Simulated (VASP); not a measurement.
Cost and result of VASP (PAW) for the bulk modulus of GaP (zinc blende). Static lattice, third-order Birch-Murnaghan fit over five volumes. The cost counts the five points of the equation of state, each on the mesh and cut-off of its row, so the ratios hold those differences too. With PBE it took about 70 core-seconds. The timings are rough (shared machines, no repeats); factors under 2 mean little.

Measured: 89.6 GPa at 0 K (as given by Daniel Mejia-Rodriguez et al., Physical Review B (2018), arXiv:1807.09216; 0 K value with the zero-point phonon effect removed).

```json
[
 {"level": "LDA", "k-mesh": "9×9×9", "cut-off (eV)": "520", "bulk modulus (GPa)": "?", "error (%)": "?", "cost over PBE": "within a factor of 2"},
 {"level": "PBEsol", "k-mesh": "8×8×8", "cut-off (eV)": "520", "bulk modulus (GPa)": "84.7", "error (%)": "-5.5", "cost over PBE": "within a factor of 2"},
 {"level": "PBE", "k-mesh": "8×8×8", "cut-off (eV)": "520", "bulk modulus (GPa)": "76.3", "error (%)": "-14.8", "cost over PBE": "reference"},
 {"level": "r2SCAN", "k-mesh": "8×8×8", "cut-off (eV)": "520", "bulk modulus (GPa)": "88.28", "error (%)": "-1.5", "cost over PBE": "about 6 times"},
 {"level": "SCAN", "k-mesh": "8×8×8", "cut-off (eV)": "520", "bulk modulus (GPa)": "88.33", "error (%)": "-1.4", "cost over PBE": "?"}
]
```

Problem. Complete the blanks.

Solution. 
- LDA, bulk modulus (GPa): 89.9
- LDA, error (%): +0.3
- SCAN, cost over PBE: about 7 times

Left out are levels that failed, ran on another kind of processor or have no fit band path; at most nine are shown.

The compound is GaP in the zinc blende structure.
